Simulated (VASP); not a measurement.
# LiMg (P-6m2) in VASP: notebook, part 2 of 2

VASP 6.6.1.

## Step 4: Single point, LDA (strain +0.030 along x and y, -0.030 along z, atoms carried along)

Input file INCAR:

```
ALGO = Normal ; EDIFF = 1E-7
ENCUT = 520 ; GGA = CA
ISIF = 2 ; ISMEAR = 0
LASPH = True ; LCHARG = False
LREAL = False ; LWAVE = False
NBANDS = 10 ; NELM = 60
PREC = Accurate ; SIGMA = 0.15
```

Input file KPOINTS:

```
k-points
0
Gamma
  18 18 10
```

Input file POSCAR:

```
LiMg
1.0
    3.2017524430      0.0000000000      0.0000000000
   -1.6008762215      2.7727989523      0.0000000000
    0.0000000000      0.0000000000      4.8747036496
Li Mg
1 1
Direct
    0.0000000000      0.0000000000      0.0000000000
    0.6666666667      0.3333333333      0.5000000000
```

The run is started by

```bash
cat potpaw_LDA.64/Li_sv/POTCAR potpaw_LDA.64/Mg/POTCAR > POTCAR
mpirun -np 1 vasp_std > vasp.out
```

Run time: 32 s. Hardware: 1 thread of Intel Xeon Platinum 8375C at 2.90GHz (Ice Lake), shared host; peak memory 0.21 GiB.

The run converged. Its results:

```
Free energy            : -3.9000 eV
Band gap on the k mesh : none (metal or under the smearing width)
```

Levels at points of the mesh, in eV from the Fermi level:
| k point | band 1 | band 2 | band 3 | band 4 | band 5 | band 6 |
| --- | --- | --- | --- | --- | --- | --- |
| (0.00, 0.00, 0.00) | -45.49 | -5.57 | -0.43 | 1.65 | 10.55 | 10.55 |
| (0.50, 0.00, 0.00) | -45.48 | -1.38 | -0.82 | 3.66 | 4.67 | 4.74 |
| (0.00, 0.00, 0.50) | -45.49 | -5.01 | -2.79 | 6.75 | 8.48 | 11.60 |
| (0.50, 0.00, 0.50) | -45.48 | -0.64 | 0.17 | 0.21 | 2.41 | 8.24 |

Caveat: the cutoff is under 1.25 times the usual one of these potentials, so pressure, stress and relaxed cells hold a basis-set (Pulay) error.

## Step 5: Single point, LDA (strain +0.030 along x and y, +0.000 along z, atoms carried along)

Input file INCAR:

```
ALGO = Fast
EDIFF = 1E-7
ENCUT = 520
ISIF = 2
ISMEAR = 0
LASPH = T
LCHARG = F
LREAL = F
LWAVE = F
NBANDS = 10
NELM = 60
PREC = Accurate
SIGMA = 0.15
```

KPOINTS is that of step 4.

Edit POSCAR of step 4 so:

```diff
@@ -4,3 +4,3 @@
    -1.6008762215      2.7727989523      0.0000000000
-    0.0000000000      0.0000000000      4.8747036496
+    0.0000000000      0.0000000000      5.0254676800
 Li Mg
```

Potentials or basis: VASP PAW LDA potentials, release 64 (Li_sv, Mg).

The run is started by

```bash
cat potpaw_LDA.64/Li_sv/POTCAR potpaw_LDA.64/Mg/POTCAR > POTCAR
mpirun -np 1 vasp_std > vasp.out
```

OUTCAR:

```text
EDIFF = 1E-7
   ENCUT = 520
   ISIF = 2
   ISMEAR = 0
   LASPH = T
   LREAL = F
   NELM = 60
   PREC = Accurate

 ion  position               nearest neighbor table
   1  0.000  0.000  0.000-   2 3.12   2 3.12   2 3.12   2 3.12   2 3.12   2 3.12
   2  0.667  0.333  0.500-   1 3.12   1 3.12   1 3.12   1 3.12   1 3.12   1 3.12

  LATTYP: Found a hexagonal cell.
 ALAT       =     3.2017524430
 C/A-ratio  =     1.5695990772

  Lattice vectors:

 A1 = (   3.2017524430,   0.0000000000,   0.0000000000)
 A2 = (  -1.6008762215,   2.7727989523,   0.0000000000)
 A3 = (   0.0000000000,   0.0000000000,   5.0254676800)

Analysis of symmetry for initial positions (statically):
=====================================================================
 Subroutine PRICEL returns:
 Original cell was already a primitive cell.

 Routine SETGRP: Setting up the symmetry group for a
 hexagonal supercell.

 Subroutine GETGRP returns: Found 12 space group operations
 (whereof 12 operations were pure point group operations)
 out of a pool of 24 trial point group operations.

The static configuration has the point symmetry D_3h.

Analysis of symmetry for dynamics (positions and initial velocities):
=====================================================================
 Subroutine PRICEL returns:
 Original cell was already a primitive cell.

 Routine SETGRP: Setting up the symmetry group for a
 hexagonal supercell.

 Subroutine GETGRP returns: Found 12 space group operations
 (whereof 12 operations were pure point group operations)
 out of a pool of 24 trial point group operations.

The dynamic configuration has the point symmetry D_3h.

 Subroutine INISYM returns: Found 12 space group operations
 (whereof 12 operations are pure point group operations),
 and found     1 'primitive' translations

[... 115 lines left out ...]
  volume/ion in A,a.u.               =      22.31       150.54
  Fermi-wavevector in a.u.,A,eV,Ry     =   0.789291  1.491544  8.476167  0.622981
  Thomas-Fermi vector in A             =   1.894404
   LORBIT       =      0    0 simple, 1 ext, 2 COOP (PROOUT), +10 PAW based schemes
   GGA     = CA    functional components
   LHFCALC =     F    Hartree Fock is set to
   AEXX    =    0.0000 exact exchange contribution
   IVDW    =     0    specifies the selected vdW correction
   LEPSILON=     F    determine dielectric tensor
   LRPA    =     F    only Hartree local field effects (RPA)
 non-spin polarized calculation
 RMM-DIIS sequential band-by-band and
 Gauss-broadening in eV      SIGMA  =   0.15
  energy-cutoff  :      520.00
  volume of cell :       44.62
 maximum number of plane-waves:      1236
 NGX is ok and might be reduce to    24
   NGX = 11   NGY = 11   NGZ = 19

 number of electron       5.0000010 magnetization

 Free energy of the ion-electron system (eV)
  ---------------------------------------------------
  ext. energy  EPLUGINS =         0.00000000
  ---------------------------------------------------
  free energy    TOTEN  =        -3.89227425 eV

  energy without entropy =       -3.88046993  energy(sigma->0) =       -3.88637209

 E-fermi :   1.3843     XC(G=0):  -7.8825

 val. band max:        1.3778504479   @ k =   0.3889   0.2222   0.4000
 cond. band min:       1.3928438922   @ k =   0.4444   0.0000   0.1000
 fundamental gap:      0.0149934443
 Fermi energy:         1.3842727208

 k-point     1 :       0.0000    0.0000    0.0000
  band No.  band energies     occupation
      1     -44.1985      2.00000
      2      -4.1396      2.00000
      3       0.7854      2.00000
      4       2.7265      0.00000
      5      12.0520      0.00000
      6      12.0520      0.00000
      7      13.7133      0.00000
      8      13.7133      0.00000
      9      15.1120      0.00000
     10      16.0203      0.00000
[... 287 lines left out ...]
 k-point    24 :       0.3889    0.1111    0.0000
  band No.  band energies     occupation
      1     -44.1907      2.00000
      2      -0.4306      2.00000
      3       1.5375      0.14865
      4       4.5087      0.00000
      5       5.4461      0.00000
      6       6.5396      0.00000
      7       6.7889      0.00000
      8       9.0370      0.00000
      9      11.8581      0.00000
     10      11.9468      0.00000

 [... further k-points ...]
[... 5 lines left out ...]
  --------------------------------------------------------------------------------------
  -------------------------------------------------------------------------------------
  Total       -0.8629384     -0.8629384     -0.4499342      0.0000000      0.0000000     -0.0000000
  in kB      -30.9890144    -30.9890144    -16.1576061      0.0000000      0.0000000     -0.0000000
  external PRESSURE =     -26.0452116 kB  Pullay stress =       0.0000000 kB

 VOLUME and BASIS-vectors are now :
 -----------------------------------------------------------------------------
  energy-cutoff  :      520.00
  volume of cell :       44.62
      direct lattice vectors                 reciprocal lattice vectors
     3.201752443  0.000000000  0.000000000     0.312328957  0.180323207  0.000000000
    -1.600876222  2.772798952  0.000000000     0.000000000  0.360646414  0.000000000
     0.000000000  0.000000000  5.025467680     0.000000000  0.000000000  0.198986455

 POSITION                                       TOTAL-FORCE (eV/Angst)
 -----------------------------------------------------------------------------------
      0.00000      0.00000      0.00000        -0.000000      0.000000      0.000000
      1.60088      0.92427      2.51273         0.000000      0.000000      0.000000
 -----------------------------------------------------------------------------------
    total drift:                                0.000000     -0.000000     -0.000000

  FREE ENERGIE OF THE ION-ELECTRON SYSTEM (eV)
  ---------------------------------------------------
  free  energy   TOTEN  =        -3.8922742501 eV

  energy  without entropy=       -3.8804699255  energy(sigma->0) =       -3.88637209
```

stdout:

```text
POSCAR found type information on POSCAR LiMg
 POSCAR found :  2 types and       2 ions
 scaLAPACK will be used
 LDA part: xc-table for (Slater(with rela. corr.)+CA(PZ))
 , standard interpolation
 POSCAR, INCAR and KPOINTS ok, starting setup
 FFT: planning ... GRIDC
 FFT: planning ... GRID_SOFT
 FFT: planning ... GRID
 WAVECAR not read
 entering main loop
WARNING in EDDRMM: call to ZHEGV failed, returncode =   8  4      8
WARNING in EDDRMM: call to ZHEGV failed, returncode =   8  4      7
WARNING in EDDRMM: call to ZHEGV failed, returncode =   8  4     10
WARNING in EDDRMM: call to ZHEGV failed, returncode =   6  3      3
WARNING in EDDRMM: call to ZHEGV failed, returncode =   6  3      8
```

Run time: 53 s. Hardware: 1 thread of Intel Xeon Platinum 8375C at 2.90GHz (Ice Lake), shared host; peak memory 0.22 GiB.

What came out:

| Item | Value |
| --- | --- |
| Free energy | -3.8923 eV |
| Band gap on the k mesh | none (metal or under the smearing width) |

Caveat: the cutoff is under 1.25 times the usual one of these potentials, so pressure, stress and relaxed cells hold a basis-set (Pulay) error.

## Step 6: Single point, LDA (strain +0.030 along x and y, +0.030 along z, atoms carried along)

Input file INCAR:

```
SYSTEM = LiMg
ALGO = Normal ; EDIFF = 1E-7
ENCUT = 520 ; GGA = CA
ISIF = 2 ; ISMEAR = 0
LASPH = .TRUE. ; LCHARG = .FALSE.
LREAL = .FALSE. ; LWAVE = .FALSE.
NBANDS = 10 ; NELM = 60
PREC = Accurate ; SIGMA = 0.15
```

Input file KPOINTS:

```
k-points
0
G
  18 18 10
  0 0 0
```

Edit POSCAR of step 5 so:

```diff
@@ -4,3 +4,3 @@
    -1.6008762215      2.7727989523      0.0000000000
-    0.0000000000      0.0000000000      5.0254676800
+    0.0000000000      0.0000000000      5.1762317104
 Li Mg
```

Potentials or basis: VASP PAW LDA potentials, release 64 (Li_sv, Mg).

The run is started by

```bash
cat potpaw_LDA.64/Li_sv/POTCAR potpaw_LDA.64/Mg/POTCAR > POTCAR
mpirun -np 1 vasp_std > vasp.out
```

OUTCAR:

```text
SYSTEM = LiMg
   EDIFF = 1E-7
   ENCUT = 520
   GGA = CA
   ISIF = 2
   ISMEAR = 0
   LASPH = .TRUE.
   LREAL = .FALSE.
   NELM = 60
   PREC = Accurate

 ion  position               nearest neighbor table
   1  0.000  0.000  0.000-
   2  0.667  0.333  0.500-

  LATTYP: Found a hexagonal cell.
 ALAT       =     3.2017524430
 C/A-ratio  =     1.6166870495

  Lattice vectors:

 A1 = (   3.2017524430,   0.0000000000,   0.0000000000)
 A2 = (  -1.6008762215,   2.7727989523,   0.0000000000)
[... 489 lines left out ...]
      4       4.2915      0.00000
      5       5.1558      0.00000
      6       6.3756      0.00000
      7       6.5509      0.00000
      8       8.6778      0.00000
      9      11.5492      0.00000
     10      11.7159      0.00000

 [... further k-points ...]
[... 5 lines left out ...]
  --------------------------------------------------------------------------------------
  -------------------------------------------------------------------------------------
  Total       -0.9195199     -0.9195199     -0.7983667      0.0000000      0.0000000      0.0000000
  in kB      -32.0591390    -32.0591390    -27.8351228      0.0000000      0.0000000      0.0000000
  external PRESSURE =     -30.6511336 kB  Pullay stress =       0.0000000 kB

 VOLUME and BASIS-vectors are now :
 -----------------------------------------------------------------------------
  energy-cutoff  :      520.00
  volume of cell :       45.95
      direct lattice vectors                 reciprocal lattice vectors
     3.201752443  0.000000000  0.000000000     0.312328957  0.180323207  0.000000000
    -1.600876222  2.772798952  0.000000000     0.000000000  0.360646414  0.000000000
     0.000000000  0.000000000  5.176231710     0.000000000  0.000000000  0.193190733

 POSITION                                       TOTAL-FORCE (eV/Angst)
 -----------------------------------------------------------------------------------
      0.00000      0.00000      0.00000        -0.000000      0.000000      0.000000
      1.60088      0.92427      2.58812         0.000000     -0.000000      0.000000
 -----------------------------------------------------------------------------------
    total drift:                                0.000000     -0.000000     -0.000000

  FREE ENERGIE OF THE ION-ELECTRON SYSTEM (eV)
  ---------------------------------------------------
  free  energy   TOTEN  =        -3.8742259126 eV

  energy  without entropy=       -3.8621256124  energy(sigma->0) =       -3.86817576
```

stdout:

```text
POSCAR found type information on POSCAR LiMg
 POSCAR found :  2 types and       2 ions
 scaLAPACK will be used
 LDA part: xc-table for (Slater(with rela. corr.)+CA(PZ))
 , standard interpolation
 POSCAR, INCAR and KPOINTS ok, starting setup
 FFT: planning ... GRIDC
 FFT: planning ... GRID_SOFT
 FFT: planning ... GRID
 WAVECAR not read
 entering main loop
```

Run time: 35 s. Hardware: 1 thread of Intel Xeon Platinum 8375C at 2.90GHz (Ice Lake), shared host; peak memory 0.22 GiB.

What came out:

```
Free energy            : -3.8742 eV
Band gap on the k mesh : none (metal or under the smearing width)
```

Levels at points of the mesh, in eV from the Fermi level:
```tsv
k point	band 1	band 2	band 3	band 4	band 5	band 6	band 7
(0.00, 0.00, 0.00)	-45.68	-5.48	-0.74	1.05	10.78	10.78	12.39
(0.50, 0.00, 0.00)	-45.67	-1.21	-0.73	3.44	4.07	4.39	6.08
(0.00, 0.00, 0.50)	-45.68	-5.02	-2.82	5.63	7.11	11.67	11.67
(0.50, 0.00, 0.50)	-45.67	-0.60	0.15	0.25	2.36	8.35	8.65
```

Caveat: the cutoff is under 1.25 times the usual one of these potentials, so pressure, stress and relaxed cells hold a basis-set (Pulay) error.

## Step 7: Summary

| cell | gap on the mesh (eV) |
| --- | --- |
| strain +0.000 along x and y, -0.030 along z, atoms carried along | none |
| strain +0.000 along x and y, +0.030 along z, atoms carried along | none |
| strain +0.030 along x and y, -0.030 along z, atoms carried along | none |
| strain +0.030 along x and y, +0.000 along z, atoms carried along | none |
| strain +0.030 along x and y, +0.030 along z, atoms carried along | none |

Alike in all rows: task single point; level LDA; potentials or basis VASP PAW LDA potentials, release 64 (Li_sv, Mg); no spin polarisation; k mesh 18 × 18 × 10; cutoff (eV) 520; smearing gaussian 0.15 eV.

Caveats: the cutoff is under 1.25 times the usual one of these potentials, so pressure, stress and relaxed cells hold a basis-set (Pulay) error.

Total energies depend on the potentials used, so only differences within one code and one set of settings carry meaning.
